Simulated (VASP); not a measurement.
# HfZn2 (Fd-3m) in VASP: a series of runs

The runs below take HfZn2 through single point, relaxation of cell and atoms, with PBEsol.

Everything below comes from runs of VASP 6.6.1. Logs are shortened: lines on timing, memory, paths and dates and some standing lists are left out, and cuts for length are marked.

## (1) The cell of the first run

It takes space group Fd-3m (No. 227, cubic). Conventional cell: a = 7.230 Å, b = 7.230 Å, c = 7.230 Å, α = 90.00°, β = 90.00°, γ = 90.00°. Within 3.9 Å of Hf (site symmetry -43m) lie 12 Zn at 3.00 Å and 4 Hf at 3.13 Å. Within 3.4 Å of Zn (site symmetry -3m) lie 6 Zn at 2.56 Å and 6 Hf at 3.00 Å.

## (2) Single point, PBEsol

The input, INCAR:

```
SYSTEM = HfZn2
PREC = Accurate
ENCUT = 500
EDIFF = 1E-6
ISMEAR = 0
SIGMA = 0.05
LREAL = .FALSE.
LASPH = .TRUE.
NELM = 120
ALGO = Normal
ISIF = 2
LWAVE = .FALSE.
LCHARG = .TRUE.
GGA = PS
LELF = .TRUE.
LVHAR = .TRUE.
NBANDS = 43
GGA_COMPAT = .FALSE.
```

The input, KPOINTS:

```
regular mesh
0
G
  5 5 5
  0 0 0
```

The input, POSCAR:

```
HfZn2
1.0
    0.0000000000      3.6151669289      3.6151669289
    3.6151669289      0.0000000000      3.6151669289
    3.6151669289      3.6151669289      0.0000000000
Hf Zn
2 4
Direct
    0.5000000000      0.5000000000      0.5000000000
    0.7500000000      0.7500000000      0.7500000000
    0.1250000000      0.1250000000      0.1250000000
    0.6250000000      0.1250000000      0.1250000000
    0.1250000000      0.6250000000      0.1250000000
    0.1250000000      0.1250000000      0.6250000000
```

Potentials or basis: VASP PAW PBE potentials, release 64 (Hf_pv, Zn).

Command:

```
> cat potpaw_PBE.64/Hf_pv/POTCAR potpaw_PBE.64/Zn/POTCAR > POTCAR
> mpirun -np 1 vasp_std > vasp.out
```

OUTCAR:

```text
SYSTEM = HfZn2
   PREC = Accurate
   ENCUT = 500
   EDIFF = 1E-6
   ISMEAR = 0
   LREAL = .FALSE.
   LASPH = .TRUE.
   NELM = 120
   ISIF = 2
   GGA = PS

 ion  position               nearest neighbor table
   1  0.500  0.500  0.500-   5 3.00   6 3.00   4 3.00   6 3.00   4 3.00   5 3.00   3 3.00   3 3.00
                             3 3.00   4 3.00   5 3.00   6 3.00   2 3.13   2 3.13   2 3.13   2 3.13
   2  0.750  0.750  0.750-   4 3.00   5 3.00   4 3.00   6 3.00   5 3.00   6 3.00   3 3.00   3 3.00
                             3 3.00   4 3.00   5 3.00   6 3.00   1 3.13   1 3.13   1 3.13   1 3.13
   3  0.125  0.125  0.125-   4 2.56   5 2.56   6 2.56   6 2.56   5 2.56   4 2.56   1 3.00   2 3.00
                             1 3.00   2 3.00   1 3.00   2 3.00
   4  0.625  0.125  0.125-   3 2.56   6 2.56   5 2.56   3 2.56   5 2.56   6 2.56   2 3.00   1 3.00
                             2 3.00   1 3.00   1 3.00   2 3.00
   5  0.125  0.625  0.125-   3 2.56   6 2.56   3 2.56   4 2.56   6 2.56   4 2.56   1 3.00   2 3.00
                             1 3.00   2 3.00   1 3.00   2 3.00
   6  0.125  0.125  0.625-   3 2.56   3 2.56   4 2.56   5 2.56   5 2.56   4 2.56   1 3.00   2 3.00
                             1 3.00   2 3.00   1 3.00   2 3.00

  LATTYP: Found a face centered cubic cell.
 ALAT       =     7.2303338578

  Lattice vectors:

 A1 = (   0.0000000000,   3.6151669289,   3.6151669289)
 A2 = (   3.6151669289,   0.0000000000,   3.6151669289)
 A3 = (   3.6151669289,   3.6151669289,   0.0000000000)

Analysis of symmetry for initial positions (statically):
=====================================================================
 Subroutine PRICEL returns:
 Original cell was already a primitive cell.

 Routine SETGRP: Setting up the symmetry group for a
 face centered cubic supercell.

 Subroutine GETGRP returns: Found 48 space group operations
 (whereof 24 operations were pure point group operations)
 out of a pool of 48 trial point group operations.

The static configuration has the point symmetry T_d .
 The point group associated with its full space group is O_h .

Analysis of symmetry for dynamics (positions and initial velocities):
=====================================================================
 Subroutine PRICEL returns:
 Original cell was already a primitive cell.

 Routine SETGRP: Setting up the symmetry group for a
 face centered cubic supercell.

 Subroutine GETGRP returns: Found 48 space group operations
 (whereof 24 operations were pure point group operations)
 out of a pool of 48 trial point group operations.

The dynamic configuration has the point symmetry T_d .
 The point group associated with its full space group is O_h .

 Subroutine INISYM returns: Found 48 space group operations
 (whereof 24 operations are pure point group operations),
 and found     1 'primitive' translations

----------------------------------------------------------------------------------------

                                     Primitive cell

  volume of cell :      94.4964

  direct lattice vectors                    reciprocal lattice vectors
     0.000000000  3.615166929  3.615166929    -0.138306200  0.138306200  0.138306200
     3.615166929  0.000000000  3.615166929     0.138306200 -0.138306200  0.138306200
     3.615166929  3.615166929  0.000000000     0.138306200  0.138306200 -0.138306200

  length of vectors
     5.112618101  5.112618101  5.112618101     0.239553365  0.239553365  0.239553365

  position of ions in fractional coordinates (direct lattice)
     0.500000000  0.500000000  0.500000000
     0.750000000  0.750000000  0.750000000
     0.125000000  0.125000000  0.125000000
     0.625000000  0.125000000  0.125000000
     0.125000000  0.625000000  0.125000000
     0.125000000  0.125000000  0.625000000

  ion indices of the primitive-cell ions
   primitive index   ion index
                 1           1
                 2           2
                 3           3
                 4           4
                 5           5
                 6           6

----------------------------------------------------------------------------------------

 KPOINTS: regular mesh

Automatic generation of k-mesh.
 Grid dimensions read from file:
 generate k-points for:    5    5    5

 Generating k-lattice:

  Cartesian coordinates                     Fractional coordinates (reciprocal lattice)
    -0.027661240  0.027661240  0.027661240     0.200000000  0.000000000  0.000000000
     0.027661240 -0.027661240  0.027661240     0.000000000  0.200000000  0.000000000
     0.027661240  0.027661240 -0.027661240     0.000000000  0.000000000  0.200000000

  Length of vectors
     0.047910673  0.047910673  0.047910673

  Shift w.r.t. Gamma in fractional coordinates (k-lattice)
     0.000000000  0.000000000  0.000000000

 Subroutine IBZKPT returns following result:
 ===========================================

 Found     10 irreducible k-points:

 Following reciprocal coordinates:
            Coordinates               Weight
  0.000000  0.000000  0.000000      1.000000
  0.200000  0.000000  0.000000      8.000000
  0.400000  0.000000  0.000000      8.000000
  0.200000  0.200000  0.000000      6.000000
  0.400000  0.200000  0.000000     24.000000
 -0.400000  0.200000  0.000000     24.000000
 -0.200000  0.200000  0.000000     12.000000
  0.400000  0.400000  0.000000      6.000000
 -0.400000  0.400000  0.000000     12.000000
 -0.400000  0.400000  0.200000     24.000000
   k-points           NKPTS =     10   k-points in BZ     NKDIM =     10   number of bands    NBANDS=     43
   number of dos      NEDOS =    301   number of ions     NIONS =      6
   total plane-waves  NPLWV =  64000
   dimension x,y,z NGX =    40 NGY =   40 NGZ =   40
   dimension x,y,z NGXF=    80 NGYF=   80 NGZF=   80
   ions per type =               2   4
   NGX,Y,Z   is equivalent  to a cutoff of  13.01, 13.01, 13.01 a.u.
   NGXF,Y,Z  is equivalent  to a cutoff of  26.01, 26.01, 26.01 a.u.
 SYSTEM =  HfZn2
   PREC   = accura    normal or accurate (medium, high low for compatibility)
   ISTART =      0    job   : 0-new  1-cont  2-samecut
   ICHARG =      2    charge: 1-file 2-atom 10-const
   ISPIN  =      1    spin polarized calculation?
   LNONCOLLINEAR =      F non collinear calculations
   LSORBIT =      F    spin-orbit coupling
   LASPH  =      T    aspherical Exc in radial PAW
   ENCUT  =  500.0 eV  36.75 Ry    6.06 a.u.   9.32  9.32  9.32*2*pi/ulx,y,z
   NELM   =    120;   NELMIN=  2; NELMDL= -5     # of ELM steps
   EDIFF  = 0.1E-05   stopping-criterion for ELM
   LREAL  =      F    real-space projection
   EDIFFG = 0.1E-04   stopping-criterion for IOM
   NSW    =      0    number of steps for IOM
   IBRION =     -1    ionic relax: 0-MD 1-quasi-New 2-CG
   NFREE  =      0    steps in history (QN), initial steepest desc. (CG)
   ISIF   =      2    stress and relaxation
   ISYM   =      2    0-nonsym 1-usesym 2-fastsym
   POTIM  = 0.5000    time-step for ionic-motion
   TEBEG  =    0.0;   TEEND  =   0.0 temperature during run
   PSTRESS=    0.0 pullay stress
   NELECT =      68.0000    total number of electrons
   NUPDOWN=      -1.0000    fix difference up-down
   EMIN   =  10.00;   EMAX   =-10.00  energy-range for DOS
   EFERMI =   0.00;   METHOD = LEGACY
   ISMEAR =     0;   SIGMA  =   0.05  broadening in eV -4-tet -1-fermi 0-gaus
   EFERMI_NEDOS =   21; number of points for ismear=-14 and -15
   IALGO  =     38    algorithm
   IMIX   =      4    mixing-type and parameters
     AMIX     =   0.40;   BMIX     =  1.00
     AMIX_MAG =   1.60;   BMIX_MAG =  1.00
  volume/ion in A,a.u.               =      15.75       106.28
  Fermi-wavevector in a.u.,A,eV,Ry     =   1.467032  2.772288 29.282207  2.152182
  Thomas-Fermi vector in A             =   2.582698
   LORBIT       =      0    0 simple, 1 ext, 2 COOP (PROOUT), +10 PAW based schemes
   GGA     = PS    functional components
   LHFCALC =     F    Hartree Fock is set to
   AEXX    =    0.0000 exact exchange contribution
   IVDW    =     0    specifies the selected vdW correction
   LEPSILON=     F    determine dielectric tensor
   LRPA    =     F    only Hartree local field effects (RPA)
 non-spin polarized calculation
 Gauss-broadening in eV      SIGMA  =   0.05
  energy-cutoff  :      500.00
  volume of cell :       94.50
 maximum number of plane-waves:      2421
 NGX is ok and might be reduce to    40
   NGX = 19   NGY = 19   NGZ = 19

 number of electron      68.0000051 magnetization

 Free energy of the ion-electron system (eV)
  ---------------------------------------------------
  ext. energy  EPLUGINS =         0.00000000
  ---------------------------------------------------
  free energy    TOTEN  =       -28.75895953 eV

  energy without entropy =      -28.74900200  energy(sigma->0) =      -28.75398077

 E-fermi :   3.9884     XC(G=0): -12.1547

 val. band max:        3.9618605219   @ k =   0.4000   0.2000   0.0000
 cond. band min:       4.0317040631   @ k =  -0.4000   0.2000   0.0000
 fundamental gap:      0.0698435412
 Fermi energy:         3.9884441033

 k-point     1 :       0.0000    0.0000    0.0000
  band No.  band energies     occupation
      1     -26.5065      2.00000
      2     -26.5065      2.00000
      3     -26.5065      2.00000
      4     -26.2604      2.00000
      5     -26.2604      2.00000
      6     -26.2604      2.00000
[... 35 lines left out ...]
     42       8.3266      0.00000
     43      10.9654      0.00000

 k-point     2 :       0.2000    0.0000    0.0000
  band No.  band energies     occupation
      1     -26.5162      2.00000
      2     -26.5162      2.00000
      3     -26.5049      2.00000
      4     -26.2647      2.00000
      5     -26.2506      2.00000
      6     -26.2506      2.00000
[... 35 lines left out ...]
     42       8.3636      0.00000
     43       9.6085      0.00000

 k-point     3 :       0.4000    0.0000    0.0000
  band No.  band energies     occupation
      1     -26.5305      2.00000
      2     -26.5305      2.00000
      3     -26.5044      2.00000
      4     -26.2695      2.00000
      5     -26.2361      2.00000
      6     -26.2361      2.00000
[... 275 lines left out ...]
      6     -26.2034      2.00000
[... 35 lines left out ...]
     42       9.1341      0.00000
     43       9.8219      0.00000

 k-point    10 :      -0.4000    0.4000    0.2000
  band No.  band energies     occupation
      1     -26.5630      2.00000
      2     -26.5524      2.00000
      3     -26.4259      2.00000
      4     -26.3467      2.00000
      5     -26.2152      2.00000
      6     -26.2062      2.00000
[... 35 lines left out ...]
     42       9.2844      0.00000
     43      10.0943      0.00000

------------------------ aborting loop because EDIFF is reached ----------------------------------------

  FORCE on cell =-STRESS in cart. coord.  units (eV):
  Direction    XX          YY          ZZ          XY          YZ          ZX
  --------------------------------------------------------------------------------------
  -------------------------------------------------------------------------------------
  Total        0.0821496      0.0821496      0.0821496      0.0000000      0.0000000      0.0000000
  in kB        1.3928385      1.3928385      1.3928385      0.0000000      0.0000000      0.0000000
  external PRESSURE =       1.3928385 kB  Pullay stress =       0.0000000 kB

 VOLUME and BASIS-vectors are now :
 -----------------------------------------------------------------------------
  energy-cutoff  :      500.00
  volume of cell :       94.50
      direct lattice vectors                 reciprocal lattice vectors
     0.000000000  3.615166929  3.615166929    -0.138306200  0.138306200  0.138306200
     3.615166929  0.000000000  3.615166929     0.138306200 -0.138306200  0.138306200
     3.615166929  3.615166929  0.000000000     0.138306200  0.138306200 -0.138306200

 POSITION                                       TOTAL-FORCE (eV/Angst)
 -----------------------------------------------------------------------------------
      3.61517      3.61517      3.61517         0.000000      0.000000      0.000000
      5.42275      5.42275      5.42275        -0.000000     -0.000000     -0.000000
      0.90379      0.90379      0.90379        -0.000000      0.000000      0.000000
      0.90379      2.71138      2.71138        -0.000000      0.000000      0.000000
      2.71138      0.90379      2.71138        -0.000000      0.000000      0.000000
      2.71138      2.71138      0.90379        -0.000000      0.000000      0.000000
 -----------------------------------------------------------------------------------
    total drift:                                0.000000     -0.000000      0.000000

  FREE ENERGIE OF THE ION-ELECTRON SYSTEM (eV)
  ---------------------------------------------------
  free  energy   TOTEN  =       -28.7589595327 eV

  energy  without entropy=      -28.7490020016  energy(sigma->0) =      -28.75398077
```

Wall time 46 s (1 thread of Intel Xeon Platinum 8259CL at 2.50GHz (Skylake/Cascade Lake), shared host); peak memory 0.24 GiB.

Results:

- Free energy: -28.7590 eV
- Pressure: 0.1 GPa
- Band gap on the k mesh: zero (bands 34 and 35 overlap by 1.35 eV)

Levels at points of the mesh, in eV from the Fermi level:
```
           k point  band 31  band 32  band 33  band 34  band 35  band 36  band 37  band 38  band 39  band 40
(0.00, 0.00, 0.00)    -1.74    -1.74    -1.74    -1.00    -1.00    -1.00     2.60     4.15     4.15     4.15
```

Caveat: the PAW data sets were made with another functional, which shifts forces and pressure a little; spin-orbit coupling is left out, which moves the levels of the heavy elements.

## (3) Relaxation of cell and atoms, PBEsol

This run uses another cell than the first one, of 16.34 Å³/atom.

The input, INCAR:

```
SYSTEM = HfZn2
ALGO = Normal
EDIFF = 1E-7
EDIFFG = -0.01
ENCUT = 500
GGA = PS
GGA_COMPAT = .False.
IBRION = 2
ISIF = 3
ISMEAR = 0
LASPH = .True.
LCHARG = .False.
LREAL = .False.
LWAVE = .False.
NELM = 120
NELMIN = 4
NSW = 60
PREC = Accurate
SIGMA = 0.05
```

The input, KPOINTS:

```
k-points
0
Gamma
  5 5 5
  0 0 0
```

POSCAR: that of step 2 with these lines changed.

```diff
@@ -2,5 +2,5 @@
 1.0
-    0.0000000000      3.6151669289      3.6151669289
-    3.6151669289      0.0000000000      3.6151669289
-    3.6151669289      3.6151669289      0.0000000000
+    0.0000000000      3.6600000000      3.6600000000
+    3.6600000000      0.0000000000      3.6600000000
+    3.6600000000      3.6600000000      0.0000000000
 Hf Zn
```

Potentials or basis: VASP PAW PBE potentials, release 64 (Hf_pv, Zn).

Command:

```
> cat potpaw_PBE.64/Hf_pv/POTCAR potpaw_PBE.64/Zn/POTCAR > POTCAR
> mpirun -np 1 vasp_std > vasp.out
```

Run time: 2 min. Hardware: 1 thread of Intel Xeon Platinum 8259CL at 2.50GHz (Skylake/Cascade Lake), shared host; peak memory 0.26 GiB.

It converged, with:

* Free energy: -28.7595 eV
* Relaxed volume: 15.76 Å³/atom
* Relaxed cell: a = 5.114 Å, b = 5.114 Å, c = 5.114 Å, α = 60.00°, β = 60.00°, γ = 60.00°
* Space group after relaxing (to 0.1 Å): Fd-3m (No. 227)
* Energy gained by relaxing: 7.8 meV/atom
* Ionic steps: 3
* Pressure after relaxing: 0.0 GPa
* Band gap on the k mesh: zero (bands 34 and 35 overlap by 1.35 eV)

The path:
```
step  energy change (eV)  largest force (eV/Å)  pressure (GPa)  volume (Å³)
   1              0.0000                0.0000           -4.17        98.06
   2             -0.0219                0.0000            3.41        92.14
   3             -0.0470                0.0000           -0.01        94.57
```

Final structure:
```cif
data_structure
_symmetry_space_group_name_H-M 'P 1'
_symmetry_Int_Tables_number 1
_cell_length_a 5.1139
_cell_length_b 5.1139
_cell_length_c 5.1139
_cell_angle_alpha 60.000
_cell_angle_beta 60.000
_cell_angle_gamma 60.000
_cell_volume 94.57
loop_
_atom_site_label
_atom_site_type_symbol
_atom_site_fract_x
_atom_site_fract_y
_atom_site_fract_z
_atom_site_occupancy
Hf1 Hf 0.50000 0.50000 0.50000 1
Hf2 Hf 0.75000 0.75000 0.75000 1
Zn1 Zn 0.12500 0.12500 0.12500 1
Zn2 Zn 0.62500 0.12500 0.12500 1
Zn3 Zn 0.12500 0.62500 0.12500 1
Zn4 Zn 0.12500 0.12500 0.62500 1
```

Levels at points of the mesh, in eV from the Fermi level:
| k point | band 32 | band 33 | band 34 | band 35 | band 36 | band 37 | band 38 | band 39 |
| --- | --- | --- | --- | --- | --- | --- | --- | --- |
| (0.00, 0.00, 0.00) | -1.74 | -1.74 | -1.00 | -1.00 | -1.00 | 2.59 | 4.15 | 4.15 |

Caveat: the PAW data sets were made with another functional, which shifts forces and pressure a little; spin-orbit coupling is left out, which moves the levels of the heavy elements.

The gap in the log of VASP goes by the Fermi energy; the results here count the filled bands.